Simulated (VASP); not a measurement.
# CuSi31 (a cell with a defect) in VASP: further runs

CuSi31 (a cell with a defect) is run at these levels: PBE; tasks: single point.

All numbers are computed with VASP 6.6.1; they aren't measurements. Logs are shortened: lines on timing, memory, paths and dates and some standing lists are left out, and cuts for length are marked.

## Step 1: The cell of the first run

The cell holds a defect, 32 atoms: a = 9.474 Å, b = 9.474 Å, c = 9.474 Å, α = 109.47°, β = 109.47°, γ = 109.47°.

## Step 2: Single point, PBE

Contents of INCAR:

```
SYSTEM = CuSi31
  ALGO = Normal
  EDIFF = 1E-6
  ENCUT = 520
  GGA = PE
  GGA_COMPAT = .FALSE.
  ISIF = 2
  ISMEAR = -1
  LASPH = .TRUE.
  LCHARG = .FALSE.
  LREAL = Auto
  LWAVE = .FALSE.
  NBANDS = 90
  NELECT = 136.0
  NELM = 120
  PREC = Accurate
  SIGMA = 0.01
```

Contents of KPOINTS:

```
k-points
0
G
  1 1 1
  0 0 0
```

Contents of POSCAR:

```
CuSi31
1.0
   -5.4697269702      5.4697269702      5.4697269702
    5.4697269702     -5.4697269702      5.4697269702
    5.4697269702      5.4697269702     -5.4697269702
Si Cu
31 1
Direct
   -0.0020138439     -0.0013588183      0.2468044282
   -0.0020071968      0.2474199022     -0.0019976349
    0.0039180000      0.5014931269      0.7498642710
    0.0039324193      0.7504604699      0.5008195404
    0.2577537068      0.0082416957      0.0076411057
    0.2519884921      0.2503235407      0.7526474428
    0.2466762978      0.4843171168      0.4836276700
    0.2519609331      0.7532009637      0.2496363107
    0.5008432744     -0.0075733854      0.7487291018
    0.5012840417      0.2625244749      0.5161302250
    0.5013439407      0.5169251930      0.2621097182
    0.5008240115      0.7493083494     -0.0082623806
    0.7498610855      0.0021647956      0.4985695426
    0.7439238219      0.2513039570      0.2506958640
    0.7498029996      0.4991785602      0.0015114991
    0.7549715662      0.7380322735      0.7373094482
    0.0008857585      0.0003149770      0.4996839242
   -0.0111202061      0.2457784763      0.2451349568
    0.0008378732      0.5002735414     -0.0003089496
    0.0128546514      0.7575225657      0.7568762861
    0.2555076855      0.0088880125      0.2579184715
    0.2555823154      0.2585821755      0.0084287111
    0.2511439077      0.4967383737      0.7415980703
    0.2511914594      0.7422778187      0.4961240880
    0.5008281227      0.0003210186     -0.0002921922
    0.5008878623      0.2430599091      0.7544243244
    0.5009288476      0.7551061364      0.2424407295
    0.7504270878     -0.0082608772      0.7456440867
    0.7465233418      0.2542787586      0.5033802527
    0.7464790327      0.5039821402      0.2536806040
    0.7504197531      0.7462778308     -0.0089456783
    0.5003629020      0.4998867087      0.4993770894
```

Potentials or basis: VASP PAW PBE potentials, release 64 (Si, Cu).

On the command line:

```
> cat potpaw_PBE.64/Si/POTCAR potpaw_PBE.64/Cu/POTCAR > POTCAR
> mpirun -np 1 vasp_gam > vasp.out
```

OUTCAR:

```text
SYSTEM = CuSi31
   EDIFF = 1E-6
   ENCUT = 520
   GGA = PE
   ISIF = 2
   ISMEAR = -1
   LASPH = .TRUE.
   LREAL = Auto
   NELECT = 136.0
   NELM = 120
   PREC = Accurate

 ion  position               nearest neighbor table
   1  0.998  0.999  0.247-  21 2.37  18 2.38  17 2.38  31 2.39
   2  0.998  0.247  0.998-  22 2.37  18 2.38  19 2.38  28 2.39
   3  0.004  0.501  0.750-  29 2.37  20 2.38  19 2.38  23 2.38
   4  0.004  0.750  0.501-  30 2.37  20 2.38  17 2.38  24 2.38
   5  0.258  0.008  0.008-  25 2.35  20 2.36  22 2.38  21 2.38
   6  0.252  0.250  0.753-  23 2.37  26 2.38  17 2.38  22 2.39
[... 24 lines left out ...]
  31  0.750  0.746  0.991-  15 2.37  12 2.38   1 2.39  16 2.39
  32  0.500  0.500  0.499-   7 2.31  10 2.31  11 2.31  16 2.31

  LATTYP: Found a body centered cubic cell.
 ALAT       =    10.9394539404

  Lattice vectors:

 A1 = (  -5.4697269702,   5.4697269702,   5.4697269702)
 A2 = (   5.4697269702,  -5.4697269702,   5.4697269702)
 A3 = (   5.4697269702,   5.4697269702,  -5.4697269702)

Analysis of symmetry for initial positions (statically):
=====================================================================
 Subroutine PRICEL returns:
 Original cell was already a primitive cell.

 Routine SETGRP: Setting up the symmetry group for a
 body centered cubic supercell.

 Subroutine GETGRP returns: Found  1 space group operations
 (whereof  1 operations were pure point group operations)
 out of a pool of 48 trial point group operations.

The static configuration has the point symmetry C_1 .

Analysis of symmetry for dynamics (positions and initial velocities):
=====================================================================
 Subroutine PRICEL returns:
 Original cell was already a primitive cell.

 Routine SETGRP: Setting up the symmetry group for a
 body centered cubic supercell.

 Subroutine GETGRP returns: Found  1 space group operations
 (whereof  1 operations were pure point group operations)
 out of a pool of 48 trial point group operations.

The dynamic configuration has the point symmetry C_1 .

 Subroutine INISYM returns: Found  1 space group operations
 (whereof  1 operations are pure point group operations),
 and found     1 'primitive' translations

----------------------------------------------------------------------------------------

                                     Primitive cell

  volume of cell :     654.5713

  direct lattice vectors                    reciprocal lattice vectors
    -5.469726970  5.469726970  5.469726970     0.000000000  0.091412241  0.091412241
     5.469726970 -5.469726970  5.469726970     0.091412241  0.000000000  0.091412241
     5.469726970  5.469726970 -5.469726970     0.091412241  0.091412241  0.000000000

  length of vectors
     9.473845016  9.473845016  9.473845016     0.129276431  0.129276431  0.129276431

  position of ions in fractional coordinates (direct lattice)
     0.997986156  0.998641182  0.246804428
     0.997992803  0.247419902  0.998002365
     0.003918000  0.501493127  0.749864271
     0.003932419  0.750460470  0.500819540
     0.257753707  0.008241696  0.007641106
     0.251988492  0.250323541  0.752647443
[... 24 lines left out ...]
     0.750419753  0.746277831  0.991054322
     0.500362902  0.499886709  0.499377089

  ion indices of the primitive-cell ions
   primitive index   ion index
                 1           1
                 2           2
                 3           3
                 4           4
                 5           5
                 6           6
[... 24 lines left out ...]
                31          31
                32          32

----------------------------------------------------------------------------------------

 KPOINTS: k-points

Automatic generation of k-mesh.
 Grid dimensions read from file:
 generate k-points for:    1    1    1

 Generating k-lattice:

  Cartesian coordinates                     Fractional coordinates (reciprocal lattice)
     0.000000000  0.091412241  0.091412241     1.000000000  0.000000000  0.000000000
     0.091412241  0.000000000  0.091412241     0.000000000  1.000000000  0.000000000
     0.091412241  0.091412241  0.000000000     0.000000000  0.000000000  1.000000000

  Length of vectors
     0.129276431  0.129276431  0.129276431

  Shift w.r.t. Gamma in fractional coordinates (k-lattice)
     0.000000000  0.000000000  0.000000000

 Subroutine IBZKPT returns following result:
 ===========================================

 Found      1 irreducible k-points:

 Following reciprocal coordinates:
            Coordinates               Weight
  0.000000  0.000000  0.000000      1.000000
   k-points           NKPTS =      1   k-points in BZ     NKDIM =      1   number of bands    NBANDS=     90
   number of dos      NEDOS =    301   number of ions     NIONS =     32
   total plane-waves  NPLWV = 343000
   dimension x,y,z NGX =    70 NGY =   70 NGZ =   70
   dimension x,y,z NGXF=   140 NGYF=  140 NGZF=  140
   ions per type =              31   1
   NGX,Y,Z   is equivalent  to a cutoff of  12.28, 12.28, 12.28 a.u.
   NGXF,Y,Z  is equivalent  to a cutoff of  24.57, 24.57, 24.57 a.u.
 SYSTEM =  CuSi31
   PREC   = accura    normal or accurate (medium, high low for compatibility)
   ISTART =      0    job   : 0-new  1-cont  2-samecut
   ICHARG =      2    charge: 1-file 2-atom 10-const
   ISPIN  =      1    spin polarized calculation?
   LNONCOLLINEAR =      F non collinear calculations
   LSORBIT =      F    spin-orbit coupling
   LASPH  =      T    aspherical Exc in radial PAW
   ENCUT  =  520.0 eV  38.22 Ry    6.18 a.u.  17.62 17.62 17.62*2*pi/ulx,y,z
   NELM   =    120;   NELMIN=  2; NELMDL= -5     # of ELM steps
   EDIFF  = 0.1E-05   stopping-criterion for ELM
   LREAL  =      T    real-space projection
   EDIFFG = 0.1E-04   stopping-criterion for IOM
   NSW    =      0    number of steps for IOM
   IBRION =     -1    ionic relax: 0-MD 1-quasi-New 2-CG
   NFREE  =      0    steps in history (QN), initial steepest desc. (CG)
   ISIF   =      2    stress and relaxation
   ISYM   =      2    0-nonsym 1-usesym 2-fastsym
   POTIM  = 0.5000    time-step for ionic-motion
   TEBEG  =    0.0;   TEEND  =   0.0 temperature during run
   PSTRESS=    0.0 pullay stress
   NELECT =     136.0000    total number of electrons
   NUPDOWN=      -1.0000    fix difference up-down
   EMIN   =  10.00;   EMAX   =-10.00  energy-range for DOS
   EFERMI =   0.00;   METHOD = LEGACY
   ISMEAR =    -1;   SIGMA  =   0.01  broadening in eV -4-tet -1-fermi 0-gaus
   EFERMI_NEDOS =   21; number of points for ismear=-14 and -15
   IALGO  =     38    algorithm
   IMIX   =      4    mixing-type and parameters
     AMIX     =   0.40;   BMIX     =  1.00
     AMIX_MAG =   1.60;   BMIX_MAG =  1.00
  volume/ion in A,a.u.               =      20.46       138.04
  Fermi-wavevector in a.u.,A,eV,Ry     =   0.969621  1.832319 12.791728  0.940165
  Thomas-Fermi vector in A             =   2.099689
   LORBIT       =      0    0 simple, 1 ext, 2 COOP (PROOUT), +10 PAW based schemes
   GGA     = PE    functional components
   LHFCALC =     F    Hartree Fock is set to
   AEXX    =    0.0000 exact exchange contribution
   IVDW    =     0    specifies the selected vdW correction
   LEPSILON=     F    determine dielectric tensor
   LRPA    =     F    only Hartree local field effects (RPA)
 non-spin polarized calculation
  energy-cutoff  :      520.00
  volume of cell :      654.57
 maximum number of plane-waves:      8775
 NGX is ok and might be reduce to    70
   NGX = 35   NGY = 35   NGZ = 35

 number of electron     136.0000011 magnetization

 Free energy of the ion-electron system (eV)
  ---------------------------------------------------
  ext. energy  EPLUGINS =         0.00000000
  ---------------------------------------------------
  free energy    TOTEN  =      -160.05010533 eV

  energy without entropy =     -160.05009050  energy(sigma->0) =     -160.05009791

 E-fermi :   6.2165     XC(G=0):  -9.3493

 val. band max:        6.1063230240   @ k =   0.0000   0.0000   0.0000
 cond. band min:       6.3215070324   @ k =   0.0000   0.0000   0.0000
 fundamental gap:      0.2151840084
 Fermi energy:         6.2164901556

 k-point     1 :       0.0000    0.0000    0.0000
  band No.  band energies     occupation
      1      -6.2212      2.00000
      2      -4.3708      2.00000
      3      -4.3403      2.00000
      4      -4.3122      2.00000
      5      -4.3121      2.00000
      6      -4.3024      2.00000
[... 72 lines left out ...]
     79       7.9867      0.00000
     80       7.9868      0.00000
 [bands above 80 left out]

------------------------ aborting loop because EDIFF is reached ----------------------------------------

  FORCE on cell =-STRESS in cart. coord.  units (eV):
  Direction    XX          YY          ZZ          XY          YZ          ZX
  --------------------------------------------------------------------------------------
  -------------------------------------------------------------------------------------
  Total        2.2785218     15.0421463     15.0409074     -0.1453917     -0.0162649     -0.1035690
  in kB        5.5770794     36.8182765     36.8152441     -0.3558715     -0.0398111     -0.2535033
  external PRESSURE =      26.4035333 kB  Pullay stress =       0.0000000 kB

 VOLUME and BASIS-vectors are now :
 -----------------------------------------------------------------------------
  energy-cutoff  :      520.00
  volume of cell :      654.57
      direct lattice vectors                 reciprocal lattice vectors
    -5.469726970  5.469726970  5.469726970     0.000000000  0.091412241  0.091412241
     5.469726970 -5.469726970  5.469726970     0.091412241  0.000000000  0.091412241
     5.469726970  5.469726970 -5.469726970     0.091412241  0.091412241  0.000000000

 POSITION                                       TOTAL-FORCE (eV/Angst)
 -----------------------------------------------------------------------------------
      1.35354      1.34637      9.57105         0.018664     -0.050620      0.074640
      1.35337      9.56423      1.35327         0.017276      0.076228     -0.051654
      6.82315      1.37995     -1.33709         0.020477     -0.070825      0.055156
      6.82265     -1.34396      1.38698         0.021335      0.056431     -0.070033
     -1.32297      1.40656      1.41313         0.076434      0.001038      0.001666
      4.10767      4.12588     -1.36927        -0.017617      0.054437      0.071113
[... 24 lines left out ...]
      5.39814      5.44345      2.76573        -0.151142     -0.004138      0.013936
      2.72885      2.73406      2.73964         0.006203      0.008300      0.010176
 -----------------------------------------------------------------------------------
    total drift:                                0.003224      0.003786      0.000817

  FREE ENERGIE OF THE ION-ELECTRON SYSTEM (eV)
  ---------------------------------------------------
  free  energy   TOTEN  =      -160.0501053251 eV

  energy  without entropy=     -160.0500905049  energy(sigma->0) =     -160.05009791
```

It took 1.7 min on 1 thread of Intel Xeon 6975P-C (Granite Rapids), shared host; peak memory 0.64 GiB.

What came out:

```yaml
Free_energy: -160.0501 eV
Largest_force: 0.152 eV/Å
```

Forces on the atoms (eV/Å):
```
Si   0.019 -0.051  0.075
Si   0.017  0.076 -0.052
Si   0.020 -0.071  0.055
Si   0.021  0.056 -0.070
Si   0.076  0.001  0.002
Si  -0.018  0.054  0.071
Si  -0.051 -0.006 -0.008
Si  -0.018  0.073  0.055
Si  -0.074  0.003  0.005
Si   0.044 -0.001 -0.010
Si   0.039 -0.008 -0.004
Si  -0.076  0.002  0.004
Si  -0.021 -0.052 -0.071
Si   0.075 -0.002  0.000
Si  -0.020 -0.075 -0.050
Si  -0.044 -0.005 -0.008
Si   0.001 -0.003 -0.004
Si   0.122 -0.022 -0.024
Si   0.000 -0.001 -0.004
Si   0.129  0.019  0.019
Si   0.150  0.008  0.007
Si   0.151  0.004  0.011
Si  -0.149 -0.005  0.006
Si  -0.150  0.005 -0.006
Si  -0.003 -0.003 -0.007
Si  -0.125  0.021 -0.023
Si  -0.123 -0.023  0.019
Si  -0.151  0.015 -0.003
Si   0.150 -0.004 -0.007
Si   0.151 -0.009 -0.002
Si  -0.151 -0.004  0.014
Cu   0.006  0.008  0.010
```

Caveat: the k points lie up to 0.81 Å⁻¹ apart; the cell carries a net charge on a neutralising background, which shifts energy and pressure; the cell is charged against a uniform background, so pressure and absolute levels hang on convention.

## Step 3: Single point, PBE

Contents of INCAR:

```
PREC = Accurate
ENCUT = 520
EDIFF = 1E-6
ISMEAR = -1
SIGMA = 0.01
LREAL = Auto
LASPH = T
NELM = 120
ALGO = Normal
ISIF = 2
LWAVE = F
LCHARG = F
GGA = PE
NBANDS = 90
NELECT = 134.0
GGA_COMPAT = F
```

Contents of KPOINTS:

```
Automatic mesh
0
Gamma
  1 1 1
```

Contents of POSCAR:

```
CuSi31
1.0
   -5.4697269702      5.4697269702      5.4697269702
    5.4697269702     -5.4697269702      5.4697269702
    5.4697269702      5.4697269702     -5.4697269702
Si Cu
31 1
Direct
    0.0051840592      0.0032792751      0.2535324626
    0.0051347888      0.2534280635      0.0033933615
   -0.0052333668      0.4980349124      0.7482835096
   -0.0053029241      0.7482866105      0.4982030262
    0.2423007463     -0.0077248440     -0.0077406567
    0.2496487969      0.2505435575      0.7452837073
    0.2627764367      0.5176690528      0.5176222984
    0.2497665264      0.7454231121      0.2506431293
    0.4999141981      0.0064971252      0.7490361914
    0.5000412761      0.2440602810      0.4812390413
    0.4998460968      0.4809245704      0.2438607771
    0.4999511935      0.7488852013      0.0067452067
    0.7500599966     -0.0045422922      0.5006935769
    0.7573366903      0.2498126214      0.2498414050
    0.7501565159      0.5007310423     -0.0044285962
    0.7371114486      0.7548546702      0.7550296281
   -0.0001262009     -0.0006387606      0.4993861652
    0.0162378230      0.2570911826      0.2572419800
    0.0000044271      0.4994022389     -0.0005382518
   -0.0166597544      0.7406355954      0.7408236606
    0.2471534699     -0.0077254233      0.2430169814
    0.2470178938      0.2429893357     -0.0079128424
    0.2491946636      0.5030407240      0.7558127128
    0.2490319913      0.7557552440      0.5030222628
    0.4998453096     -0.0007384862     -0.0005535211
    0.4998980264      0.2580943574      0.7416810288
    0.4998409168      0.7414202456      0.2582142599
    0.7507163695      0.0065599616      0.7537897336
    0.7527482688      0.2449523231      0.4958688151
    0.7527946916      0.4958902993      0.2450572985
    0.7507957418      0.7538249972      0.0067343857
    0.4999576954      0.4993706960      0.4992720525
```

Potentials or basis: VASP PAW PBE potentials, release 64 (Si, Cu).

On the command line:

```
> cat potpaw_PBE.64/Si/POTCAR potpaw_PBE.64/Cu/POTCAR > POTCAR
> mpirun -np 1 vasp_gam > vasp.out
```

It took 1.9 min on 1 thread of Intel Xeon 6975P-C (Granite Rapids), shared host; peak memory 0.64 GiB.

The run converged. Its results:

| Property | Result |
| --- | --- |
| Free energy | -172.3715 eV |
| Largest force | 0.282 eV/Å |

Forces in eV/Å, atoms in the order of the input:
```
Si  -0.052  0.069  0.137
Si  -0.052  0.132  0.069
Si  -0.052 -0.135 -0.072
Si  -0.051 -0.068 -0.142
Si   0.025  0.005  0.005
Si   0.051 -0.070  0.139
Si  -0.181  0.151  0.142
Si   0.052  0.137 -0.076
Si  -0.032  0.002 -0.005
Si   0.178 -0.149  0.139
Si   0.179  0.150 -0.143
Si  -0.030 -0.008  0.007
Si   0.051  0.074 -0.143
Si   0.029 -0.001 -0.003
Si   0.050 -0.136  0.072
Si  -0.184 -0.155 -0.146
Si  -0.002  0.002  0.001
Si   0.018  0.100  0.107
Si  -0.002 -0.002 -0.001
Si   0.013 -0.103 -0.094
Si  -0.035  0.002  0.098
Si  -0.040  0.100 -0.010
Si   0.039  0.000  0.097
Si   0.042  0.096  0.009
Si  -0.001 -0.001  0.002
Si  -0.018 -0.100  0.101
Si  -0.012  0.098 -0.093
Si   0.042 -0.001 -0.096
Si  -0.036 -0.100  0.007
Si  -0.039  0.002 -0.100
Si   0.041 -0.095 -0.010
Cu   0.009  0.002  0.000
```

Levels at points of the mesh, in eV from the Fermi level:
```
           k point  band 63  band 64  band 65  band 66  band 67  band 68  band 69  band 70  band 71  band 72
(0.00, 0.00, 0.00)    -1.60    -1.16    -1.15    -1.12    -0.16     0.17     0.17     0.29     0.32     0.38
```

Caveat: the k points lie up to 0.81 Å⁻¹ apart; the cell carries a net charge on a neutralising background, which shifts energy and pressure; the cell is charged against a uniform background, so pressure and absolute levels hang on convention.

[end of part 1 of 2]
